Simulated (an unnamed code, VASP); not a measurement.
# Cross-check of Zr3N4 (Pnma) between VASP and the unnamed code, part 3 of 3

One calculation is typed for both programs; each brings its own data sets. How far apart do they land? Of the first pair: The structure shown is the start of the unnamed-code relaxation below; VASP solves that cell, so the two are compared at the walk's first step.

VASP 6.6.1 and the unnamed code.

So far. Step 3 (VASP: single point, PBEsol, start cell, pair 1): The run ends at a pressure of -4.51 GPa, with forces up to 0.091 eV/Å.

## Step 6: VASP: single point, PBEsol, relaxed cell, pair 2

Level of this step: PBEsol; plane waves and PAW (Zr_sv, N) (VASP).

The same cell, functional, mesh and smearing now go to VASP, with its own data sets.

Input file INCAR:

```
SYSTEM = Zr3N4
PREC = Accurate
ENCUT = 600
EDIFF = 1E-06
NELM = 120
ISMEAR = -1
SIGMA = 0.01
LREAL = .FALSE.
ALGO = Normal
GGA = PS
NBANDS = 132
LASPH = .TRUE.
LORBIT = 11
LWAVE = .FALSE.
LCHARG = .FALSE.
ISIF = 2
GGA_COMPAT = .FALSE.
EFERMI = MIDGAP
KPAR = 4
```

Input file POSCAR:

```
Zr3N4
1.0
    9.6607551362      0.0000000000      0.0000000000
    0.0000000000      3.2658522462      0.0000000000
    0.0000000000      0.0000000000     10.7692693065
Zr N
12 16
Direct
    0.7324646604      0.2500000000      0.6490749881
    0.2675353396      0.7500000000      0.3509250119
    0.2324646604      0.2500000000      0.8509250119
    0.7675353396      0.7500000000      0.1490749881
    0.6082989936      0.2500000000      0.9069593478
    0.3917010064      0.7500000000      0.0930406522
    0.1082989936      0.2500000000      0.5930406522
    0.8917010064      0.7500000000      0.4069593478
    0.5688124524      0.2500000000      0.3764745567
    0.4311875476      0.7500000000      0.6235254433
    0.0688124524      0.2500000000      0.1235254433
    0.9311875476      0.7500000000      0.8764745567
    0.3974036082      0.2500000000      0.9717632566
    0.6025963918      0.7500000000      0.0282367434
    0.8974036082      0.2500000000      0.5282367434
    0.1025963918      0.7500000000      0.4717632566
    0.0036846018      0.2500000000      0.7735709982
    0.9963153982      0.7500000000      0.2264290018
    0.5036846018      0.2500000000      0.7264290018
    0.4963153982      0.7500000000      0.2735709982
    0.8557099886      0.2500000000      0.0185642992
    0.1442900114      0.7500000000      0.9814357008
    0.3557099886      0.2500000000      0.4814357008
    0.6442900114      0.7500000000      0.5185642992
    0.7352964071      0.7500000000      0.7864656908
    0.2647035929      0.2500000000      0.2135343092
    0.2352964071      0.7500000000      0.7135343092
    0.7647035929      0.2500000000      0.2864656908
```

Input file KPOINTS:

```
Automatic mesh
0
Gamma
3 8 3
0 0 0
```

PAW data sets: Zr_sv and N (PBE family, release 64).

Started as:

```bash
$ mpirun -np 4 vasp_std
```

The program printed:

```text
[banner, memory and clock lines left out]
running    4 mpi-ranks, on    1 nodes
[...]
[... a notice as in an earlier step ...]

 [... a notice as in an earlier step ...]

 LDA part: xc-table for (Slater+PW92), standard interpolation
 POSCAR, INCAR and KPOINTS ok, starting setup
[...]
entering main loop
       N       E                     dE             d eps       ncg     rms          rms(c)
DAV:   1     0.254150513649E+04    0.25415E+04   -0.13096E+05  5280   0.193E+03
DAV:   2    -0.530572710771E+02   -0.25946E+04   -0.24982E+04  6008   0.544E+02
DAV:   3    -0.332713273568E+03   -0.27966E+03   -0.27702E+03  7576   0.154E+02
DAV:   4    -0.351503319856E+03   -0.18790E+02   -0.18767E+02  8088   0.343E+01
[...]
DAV:  13    -0.293928952450E+03    0.34471E-04   -0.28823E-04  6328   0.531E-02    0.277E-02
DAV:  14    -0.293928948960E+03    0.34895E-05   -0.26448E-05  6736   0.163E-02    0.942E-03
DAV:  15    -0.293928949692E+03   -0.73213E-06   -0.31916E-06  4480   0.576E-03
   1 F= -.29392895E+03 E0= -.29392895E+03  d E =0.000000E+00
```

Parts of OUTCAR (step 6):

```text
  Total        0.4218709      0.6095773      0.5813197      0.0000000      0.0000000      0.0000000
  in kB        1.9892819      2.8743889      2.7411436      0.0000000      0.0000000      0.0000000
  external PRESSURE =       2.5349381 kB  Pullay stress =       0.0000000 kB

 POSITION                                       TOTAL-FORCE (eV/Angst)
 -----------------------------------------------------------------------------------
      7.07616      0.81646      6.99006        -0.005274      0.000000      0.007586
      2.58459      2.44939      3.77921         0.005274     -0.000000     -0.007586
      2.24578      0.81646      9.16384        -0.005274      0.000000     -0.007586
      7.41497      2.44939      1.60543         0.005274     -0.000000      0.007586
      5.87663      0.81646      9.76729         0.016757      0.000000     -0.021467
      3.78413      2.44939      1.00198        -0.016757     -0.000000      0.021467
      1.04625      0.81646      6.38661         0.016757      0.000000      0.021467
      8.61451      2.44939      4.38265        -0.016757      0.000000     -0.021467
      5.49516      0.81646      4.05436         0.003436      0.000000      0.018037
      4.16560      2.44939      6.71491        -0.003436     -0.000000     -0.018037
      0.66478      0.81646      1.33028         0.003436      0.000000     -0.018037
      8.99597      2.44939      9.43899        -0.003436     -0.000000      0.018037
      3.83922      0.81646     10.46518         0.011948     -0.000000     -0.008271
      5.82154      2.44939      0.30409        -0.011948     -0.000000      0.008271
[...]
-----------------------------------------------------------------------------------
    total drift:                                0.000000      0.000000     -0.000000

  FREE ENERGIE OF THE ION-ELECTRON SYSTEM (eV)
  ---------------------------------------------------
  free  energy   TOTEN  =      -293.9289496924 eV

  energy  without entropy=     -293.9289496924  energy(sigma->0) =     -293.92894969

[... 1 part as in an earlier step ...]

[... 2 further parts left out ...]
[key lines of the parts left out:]
E-fermi :   9.3090
```

The run ends at a pressure of 0.25 GPa, with forces up to 0.027 eV/Å.

## Step 7: Side by side

What differs besides the data sets and the points named for the pairs above, as far as they apply: the cutoff is 420 eV in the unnamed code and 600 eV in VASP; the unnamed code's pressure holds a Pulay correction, VASP's none. Total energies have different zeros and are not compared.

Compared:

```csv
quantity,unnamed code,VASP,difference
pressure (GPa),0.00,0.25,-0.25
gap on the k mesh (eV),1.016,1.016,0.000
```

The largest component of a force difference here is 21 meV/Å. A gap on the mesh is an upper bound, since the band edges may lie between its points.

## Step 8: What came out

- r.m.s. force difference (single point, PBEsol, start cell, pair 1): 8.4 meV/Å
- difference in gap on the k mesh (single point, PBEsol, relaxed cell, pair 2): 8.0e-5 eV
- r.m.s. force difference (single point, PBEsol, relaxed cell, pair 2): 9.0 meV/Å

**Reading.** The r.m.s. force difference is 9.0 meV/Å (single point, PBEsol, relaxed cell, pair 2), within the 12 meV/Å picked in this series as the mark of a large difference. How closely two codes agree says nothing of how well the functional describes the real material.

[Lines on the potential files, build, host, timing and source positions are cut from VASP's logs without a mark.]

[Logs are printed without paths, hosts, clocks, repeated set-up lines and the standing remarks that a program may print on its own settings, such as how far it seeks lower states.]

[Hosts, paths, dates, database ids (printed as entryN), source tags and the programs' standing remarks are cut or masked in the printed files.]

[VASP runs that did not converge can be left out without a line of their own.]
